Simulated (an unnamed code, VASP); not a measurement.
# MnCrSb in VASP and in the unnamed code

```
Sb Mn Cr
1.0
     4.54508    0.00000    0.00000
    -2.27254    3.93616    0.00000
     0.00000    0.00000    5.53827
Sb Mn Cr
2 2 2
Direct
  0.32931 0.67189 0.24904
  0.65714 0.32681 0.74606
  0.00780 0.01018 0.50902
  0.00671 0.99242 0.99534
  0.30901 0.66039 0.75219
  0.66082 0.31727 0.25783
```

Change from the starting cell: atoms moved at random, drawn with an rms of 0.05 Å.

Alike in both runs: task single point; functional PBE; k mesh 7 × 7 × 5; occupations fermi-dirac, width 0.05 eV; collinear spin, ferromagnetic start.

|  | VASP | unnamed code |
| --- | --- | --- |
| version | VASP 6.6.1 | unnamed code |
| potentials or method | VASP PAW PBE potentials, release 64 (Sb, Mn_pv, Cr_pv) | unnamed-code PAW |
| plane-wave cutoff (eV) | 520 | 420 |
| valence electrons in the cell | 60 | 88 |

```tsv
	VASP	unnamed code	unnamed code less VASP
gap on the k mesh at the Fermi level (eV)	none	none	-
pressure (GPa)	-0.7	2.1	+2.72
largest component of the traceless stress (GPa)	1.34	2.57	+1.233
rms of the force components (eV/Å)	0.337	0.311	-0.0262
net moment per atom (μB)	1.94	0.14	-1.805
size of the moment on the site where the two differ most (μB)	3.06	3.26	+0.201
```

The net moments differ so much that the two runs ended in different magnetic states, which moves the other rows too. Site moments also hang on the region over which each program counts them. Atom by atom the forces differ by 0.057 eV/Å (rms over components). A gap of «none» marks a metal or a gap that the smearing closes. The two sets of potentials don't hold the same shells in valence.

Caveats: only a ferromagnetic start was run, and an antiferromagnetic order may lie lower in energy (VASP); the starting moments weren't kept (unnamed code). Spin-orbit coupling is left out, which matters for the levels of Sb.

Cost of the runs:

- unnamed code: 5.8 min of wall time on 2 threads of an Intel Xeon at 2.5 GHz (Skylake/Cascade Lake), started by `dft run input.yaml --threads 2 --pin off --max-ram 5120MiB --backend cpu --events-out ev --progress --plain --runs-dir out`.

Each time is that of a single run on a shared host, so it is rough. A time includes anything else that the run computed. The unnamed code was a development build. These times show the scale of the cost.
